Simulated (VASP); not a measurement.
# YGe (Cmcm) in VASP: further runs

Runs on YGe. Level: PBEsol. Tasks: single point.

Everything below comes from runs of VASP 6.6.1. Logs are shortened: lines on timing, memory, paths and dates and some standing lists are left out, and cuts for length are marked.

### 1 The cell of the first run

It takes space group Cmcm (No. 63, orthorhombic). Conventional cell: a = 4.240 Å, b = 10.617 Å, c = 3.913 Å, α = 90.00°, β = 90.00°, γ = 90.00°. Within 4.0 Å of Y (site symmetry m2m) lie 7 Ge at 2.94 to 3.18 Å and 8 Y at 3.54 to 3.91 Å. Ge (site symmetry m2m) has 2 Ge at 2.65 Å and 7 Y at 2.94 to 3.18 Å within 3.5 Å.

### 2 Single point, PBEsol

Contents of INCAR:

```
SYSTEM = YGe
ALGO = Normal
EDIFF = 1E-7
ENCUT = 520
GGA = PS
ISIF = 2
ISMEAR = -1
LASPH = .True.
LCHARG = .False.
LREAL = .False.
LWAVE = .False.
NBANDS = 33
NELM = 60
PREC = Accurate
SIGMA = 0.05
```

Contents of KPOINTS:

```
k-points
0
Gamma
  8 8 8
  0 0 0
```

Contents of POSCAR:

```
YGe
1.0
    2.1200194231     -5.3086677247      0.0000000000
    2.1200194231      5.3086677247      0.0000000000
    0.0000000000      0.0000000000      3.9129615102
Y Ge
2 2
Direct
    0.1387358604      0.8612641396      0.7500000000
    0.8612641396      0.1387358604      0.2500000000
    0.4157269564      0.5842730436      0.7500000000
    0.5842730436      0.4157269564      0.2500000000
```

Potentials or basis: VASP PAW PBE potentials, release 64 (Y_sv, Ge_d).

Launch:

```
$ cat potpaw_PBE.64/Y_sv/POTCAR potpaw_PBE.64/Ge_d/POTCAR > POTCAR
$ mpirun -np 1 vasp_std > vasp.out
```

OUTCAR:

```text
SYSTEM = YGe
   EDIFF = 1E-7
   ENCUT = 520
   GGA = PS
   ISIF = 2
   ISMEAR = -1
   LASPH = .True.
   LREAL = .False.
   NELM = 60
   PREC = Accurate

 ion  position               nearest neighbor table
   1  0.139  0.861  0.750-   3 2.94   4 2.94   4 2.94   4 2.94   4 2.94   3 3.18   3 3.18   2 3.54
                             2 3.54   2 3.73   2 3.73   2 3.73   2 3.73
   2  0.861  0.139  0.250-   4 2.94   3 2.94   3 2.94   3 2.94   3 2.94   4 3.18   4 3.18   1 3.54
                             1 3.54   1 3.73   1 3.73   1 3.73   1 3.73
   3  0.416  0.584  0.750-   4 2.65   4 2.65   1 2.94   2 2.94   2 2.94   2 2.94   2 2.94   1 3.18
                             1 3.18
   4  0.584  0.416  0.250-   3 2.65   3 2.65   2 2.94   1 2.94   1 2.94   1 2.94   1 2.94   2 3.18
                             2 3.18

  LATTYP: Found a base centered orthorhombic cell.
 ALAT       =     4.2400388462
 B/A-ratio  =     2.5040656075
 C/A-ratio  =     0.9228598256

  Lattice vectors:

 A1 = (   2.1200194231,  -5.3086677247,   0.0000000000)
 A2 = (   2.1200194231,   5.3086677247,   0.0000000000)
 A3 = (   0.0000000000,   0.0000000000,   3.9129615102)

Analysis of symmetry for initial positions (statically):
=====================================================================
 Subroutine PRICEL returns:
 Original cell was already a primitive cell.

 Routine SETGRP: Setting up the symmetry group for a
 base centered orthorhombic supercell.

 Subroutine GETGRP returns: Found  8 space group operations
 (whereof  4 operations were pure point group operations)
 out of a pool of  8 trial point group operations.

The static configuration has the point symmetry C_2h.
 The point group associated with its full space group is D_2h.

Analysis of symmetry for dynamics (positions and initial velocities):
=====================================================================
 Subroutine PRICEL returns:
 Original cell was already a primitive cell.

 Routine SETGRP: Setting up the symmetry group for a
 base centered orthorhombic supercell.

 Subroutine GETGRP returns: Found  8 space group operations
 (whereof  4 operations were pure point group operations)
 out of a pool of  8 trial point group operations.

The dynamic configuration has the point symmetry C_2h.
 The point group associated with its full space group is D_2h.

 Subroutine INISYM returns: Found  8 space group operations
 (whereof  4 operations are pure point group operations),
 and found     1 'primitive' translations

----------------------------------------------------------------------------------------

                                     Primitive cell

  volume of cell :      88.0767

  direct lattice vectors                    reciprocal lattice vectors
     2.120019423 -5.308667725  0.000000000     0.235846896 -0.094185590  0.000000000
     2.120019423  5.308667725  0.000000000     0.235846896  0.094185590  0.000000000
     0.000000000  0.000000000  3.912961510     0.000000000  0.000000000  0.255560909

  length of vectors
     5.716330586  5.716330586  3.912961510     0.253958035  0.253958035  0.255560909

  position of ions in fractional coordinates (direct lattice)
     0.138735860  0.861264140  0.750000000
     0.861264140  0.138735860  0.250000000
     0.415726956  0.584273044  0.750000000
     0.584273044  0.415726956  0.250000000

  ion indices of the primitive-cell ions
   primitive index   ion index
                 1           1
                 2           2
                 3           3
                 4           4

----------------------------------------------------------------------------------------

 KPOINTS: k-points

Automatic generation of k-mesh.
 Grid dimensions read from file:
 generate k-points for:    8    8    8

 Generating k-lattice:

  Cartesian coordinates                     Fractional coordinates (reciprocal lattice)
     0.029480862 -0.011773199  0.000000000     0.125000000  0.000000000  0.000000000
     0.029480862  0.011773199  0.000000000     0.000000000  0.125000000  0.000000000
     0.000000000  0.000000000  0.031945114     0.000000000  0.000000000  0.125000000

  Length of vectors
     0.031744754  0.031744754  0.031945114

  Shift w.r.t. Gamma in fractional coordinates (k-lattice)
     0.000000000  0.000000000  0.000000000

 Subroutine IBZKPT returns following result:
 ===========================================

 Found    105 irreducible k-points:

 Following reciprocal coordinates:
            Coordinates               Weight
  0.000000  0.000000  0.000000      1.000000
  0.125000  0.000000  0.000000      4.000000
  0.250000  0.000000  0.000000      4.000000
  0.375000 -0.000000  0.000000      4.000000
  0.500000  0.000000  0.000000      2.000000
  0.125000  0.125000  0.000000      2.000000
[... 16 lines left out ...]
  0.125000  0.000000  0.125000      8.000000
  0.250000  0.000000  0.125000      8.000000
 [... further k-points ...]
   k-points           NKPTS =    105   k-points in BZ     NKDIM =    105   number of bands    NBANDS=     33
   number of dos      NEDOS =    301   number of ions     NIONS =      4
   total plane-waves  NPLWV =  69120
   dimension x,y,z NGX =    48 NGY =   48 NGZ =   30
   dimension x,y,z NGXF=    96 NGYF=   96 NGZF=   60
   ions per type =               2   2
   NGX,Y,Z   is equivalent  to a cutoff of  13.96, 13.96, 12.75 a.u.
   NGXF,Y,Z  is equivalent  to a cutoff of  27.92, 27.92, 25.49 a.u.
 SYSTEM =  YGe
   PREC   = accura    normal or accurate (medium, high low for compatibility)
   ISTART =      0    job   : 0-new  1-cont  2-samecut
   ICHARG =      2    charge: 1-file 2-atom 10-const
   ISPIN  =      1    spin polarized calculation?
   LNONCOLLINEAR =      F non collinear calculations
   LSORBIT =      F    spin-orbit coupling
   LASPH  =      T    aspherical Exc in radial PAW
   ENCUT  =  520.0 eV  38.22 Ry    6.18 a.u.  10.63 10.63  7.28*2*pi/ulx,y,z
   NELM   =     60;   NELMIN=  2; NELMDL= -5     # of ELM steps
   EDIFF  = 0.1E-06   stopping-criterion for ELM
   LREAL  =      F    real-space projection
   EDIFFG = 0.1E-05   stopping-criterion for IOM
   NSW    =      0    number of steps for IOM
   IBRION =     -1    ionic relax: 0-MD 1-quasi-New 2-CG
   NFREE  =      0    steps in history (QN), initial steepest desc. (CG)
   ISIF   =      2    stress and relaxation
   ISYM   =      2    0-nonsym 1-usesym 2-fastsym
   POTIM  = 0.5000    time-step for ionic-motion
   TEBEG  =    0.0;   TEEND  =   0.0 temperature during run
   PSTRESS=    0.0 pullay stress
   NELECT =      50.0000    total number of electrons
   NUPDOWN=      -1.0000    fix difference up-down
   EMIN   =  10.00;   EMAX   =-10.00  energy-range for DOS
   EFERMI =   0.00;   METHOD = LEGACY
   ISMEAR =    -1;   SIGMA  =   0.05  broadening in eV -4-tet -1-fermi 0-gaus
   EFERMI_NEDOS =   21; number of points for ismear=-14 and -15
   IALGO  =     38    algorithm
   IMIX   =      4    mixing-type and parameters
     AMIX     =   0.40;   BMIX     =  1.00
     AMIX_MAG =   1.60;   BMIX_MAG =  1.00
  volume/ion in A,a.u.               =      22.02       148.59
  Fermi-wavevector in a.u.,A,eV,Ry     =   1.355536  2.561592 25.000418  1.837479
  Thomas-Fermi vector in A             =   2.482616
   LORBIT       =      0    0 simple, 1 ext, 2 COOP (PROOUT), +10 PAW based schemes
   GGA     = PS    functional components
   LHFCALC =     F    Hartree Fock is set to
   AEXX    =    0.0000 exact exchange contribution
   IVDW    =     0    specifies the selected vdW correction
   LEPSILON=     F    determine dielectric tensor
   LRPA    =     F    only Hartree local field effects (RPA)
 non-spin polarized calculation
  energy-cutoff  :      520.00
  volume of cell :       88.08
 maximum number of plane-waves:      2394
 NGX is ok and might be reduce to    48
   NGX = 21   NGY = 21   NGZ = 15

 number of electron      50.0000016 magnetization

 Free energy of the ion-electron system (eV)
  ---------------------------------------------------
  ext. energy  EPLUGINS =         0.00000000
  ---------------------------------------------------
  free energy    TOTEN  =       -27.41287914 eV

  energy without entropy =      -27.39608466  energy(sigma->0) =      -27.40448190

 E-fermi :   5.2291     XC(G=0): -10.9159

 val. band max:        5.2077037400   @ k =   0.5000   0.1250   0.3750
 cond. band min:       5.2385650969   @ k =   0.2500   0.2500   0.1250
 fundamental gap:      0.0308613569
 Fermi energy:         5.2290958349

 k-point     1 :       0.0000    0.0000    0.0000
  band No.  band energies     occupation
      1     -37.0077      2.00000
      2     -36.9512      2.00000
      3     -19.0223      2.00000
      4     -18.9775      2.00000
      5     -18.9185      2.00000
      6     -18.9061      2.00000
[... 25 lines left out ...]
     32       8.3263      0.00000
     33       8.9145      0.00000

 k-point     2 :       0.1250    0.0000    0.0000
  band No.  band energies     occupation
      1     -37.0056      2.00000
      2     -36.9524      2.00000
      3     -19.0221      2.00000
      4     -18.9805      2.00000
      5     -18.9220      2.00000
      6     -18.9052      2.00000
[... 25 lines left out ...]
     32       8.9541      0.00000
     33       9.2929      0.00000

 k-point     3 :       0.2500    0.0000    0.0000
  band No.  band energies     occupation
      1     -37.0001      2.00000
      2     -36.9557      2.00000
      3     -19.0215      2.00000
      4     -18.9871      2.00000
      5     -18.9304      2.00000
      6     -18.9031      2.00000
[... 25 lines left out ...]
     32       9.7970      0.00000
     33      10.2989      0.00000

 k-point     4 :       0.3750   -0.0000    0.0000
  band No.  band energies     occupation
      1     -36.9936      2.00000
      2     -36.9601      2.00000
      3     -19.0208      2.00000
      4     -18.9931      2.00000
      5     -18.9386      2.00000
      6     -18.9008      2.00000
[... 673 lines left out ...]
     32       8.8155      0.00000
     33       9.6305      0.00000

 k-point    23 :       0.1250    0.0000    0.1250
  band No.  band energies     occupation
      1     -37.0025      2.00000
      2     -36.9532      2.00000
      3     -19.0178      2.00000
      4     -18.9757      2.00000
      5     -18.9267      2.00000
      6     -18.9075      2.00000
[... 25 lines left out ...]
     32       8.8097      0.00000
     33       9.6775      0.00000

 k-point    24 :       0.2500    0.0000    0.1250
  band No.  band energies     occupation
      1     -36.9973      2.00000
      2     -36.9562      2.00000
      3     -19.0176      2.00000
      4     -18.9817      2.00000
      5     -18.9309      2.00000
      6     -18.9057      2.00000
[... 25 lines left out ...]
     32       9.8109      0.00000
     33       9.9230      0.00000

 [... further k-points ...]

------------------------ aborting loop because EDIFF is reached ----------------------------------------

  FORCE on cell =-STRESS in cart. coord.  units (eV):
  Direction    XX          YY          ZZ          XY          YZ          ZX
  --------------------------------------------------------------------------------------
  -------------------------------------------------------------------------------------
  Total       -0.0364707     -0.0165706     -0.0023233      0.0000000     -0.0000000      0.0000000
  in kB       -0.6634288     -0.3014313     -0.0422633      0.0000000     -0.0000000      0.0000000
  external PRESSURE =      -0.3357078 kB  Pullay stress =       0.0000000 kB

 VOLUME and BASIS-vectors are now :
 -----------------------------------------------------------------------------
  energy-cutoff  :      520.00
  volume of cell :       88.08
      direct lattice vectors                 reciprocal lattice vectors
     2.120019423 -5.308667725  0.000000000     0.235846896 -0.094185590  0.000000000
     2.120019423  5.308667725  0.000000000     0.235846896  0.094185590  0.000000000
     0.000000000  0.000000000  3.912961510     0.000000000  0.000000000  0.255560909

 POSITION                                       TOTAL-FORCE (eV/Angst)
 -----------------------------------------------------------------------------------
      2.12002      3.83566      2.93472         0.000000     -0.000096      0.000000
      2.12002     -3.83566      0.97824         0.000000      0.000096      0.000000
      2.12002      0.89476      2.93472         0.000000      0.003770     -0.000000
      2.12002     -0.89476      0.97824         0.000000     -0.003770      0.000000
 -----------------------------------------------------------------------------------
    total drift:                                0.000000      0.000000     -0.000000

  FREE ENERGIE OF THE ION-ELECTRON SYSTEM (eV)
  ---------------------------------------------------
  free  energy   TOTEN  =       -27.4128791388 eV

  energy  without entropy=      -27.3960846598  energy(sigma->0) =      -27.40448190
```

Wall time 4 min (1 thread of Intel Xeon Platinum 8488C (Sapphire Rapids), shared host); peak memory 0.45 GiB.

Results:

```
Free energy            : -27.4129 eV
Pressure               : 0.0 GPa
Largest force          : 0.004 eV/Å
Band gap on the k mesh : zero (bands 25 and 26 overlap by 1.66 eV)
```

Forces on the atoms (eV/Å):
```
Y    0.000  0.000  0.000
Y    0.000  0.000  0.000
Ge   0.000  0.004  0.000
Ge   0.000 -0.004  0.000
```

Caveat: the PAW data sets were made with another functional, which shifts forces and pressure a little.

### 3 Single point, PBEsol

Contents of INCAR:

```
PREC = Accurate
ENCUT = 520
EDIFF = 1E-6
ISMEAR = -1
SIGMA = 0.05
LREAL = F
LASPH = T
NELM = 60
ALGO = Normal
ISIF = 2
LWAVE = F
LCHARG = F
GGA = PS
NBANDS = 33
```

Contents of KPOINTS:

```
regular mesh
0
Gamma
  8 8 8
```

POSCAR is that of step 2.

Potentials or basis: VASP PAW PBE potentials, release 64 (Y_sv, Ge_d).

Launch:

```
$ cat potpaw_PBE.64/Y_sv/POTCAR potpaw_PBE.64/Ge_d/POTCAR > POTCAR
$ mpirun -np 1 vasp_std > vasp.out
```

Run time: 4.1 min. Hardware: 1 thread of Intel Xeon Platinum 8488C (Sapphire Rapids), shared host; peak memory 0.44 GiB.

It converged, with:

- Free energy: -27.4129 eV
- Pressure: 0.0 GPa
- Largest force: 0.004 eV/Å
- Band gap on the k mesh: zero (bands 25 and 26 overlap by 1.66 eV)

Forces in eV/Å, atoms in the order of the input:
```
Y    0.000  0.000  0.000
Y    0.000  0.000  0.000
Ge   0.000  0.004  0.000
Ge   0.000 -0.004  0.000
```

Levels at points of the mesh, in eV from the Fermi level:
| k point | band 22 | band 23 | band 24 | band 25 | band 26 | band 27 | band 28 | band 29 |
| --- | --- | --- | --- | --- | --- | --- | --- | --- |
| (0.00, 0.00, 0.00) | -1.96 | -1.24 | -1.02 | 0.33 | 0.62 | 1.47 | 2.59 | 2.86 |
| (0.50, 0.00, 0.00) | -3.04 | -2.21 | -1.95 | 0.16 | 1.12 | 1.52 | 2.23 | 2.46 |
| (0.50, 0.50, 0.00) | -1.65 | -1.52 | -0.89 | -0.76 | 1.40 | 1.99 | 2.01 | 2.02 |
| (0.00, 0.00, 0.50) | -3.14 | -2.02 | -2.02 | -1.07 | -1.07 | 2.89 | 2.89 | 3.84 |
| (0.50, 0.00, 0.50) | -3.10 | -2.16 | -2.16 | -0.53 | -0.53 | 3.27 | 3.27 | 3.41 |
| (0.50, 0.50, 0.50) | -4.22 | -1.58 | -1.58 | -0.12 | -0.12 | 1.93 | 1.93 | 2.45 |

Caveat: the PAW data sets were made with another functional, which shifts forces and pressure a little.
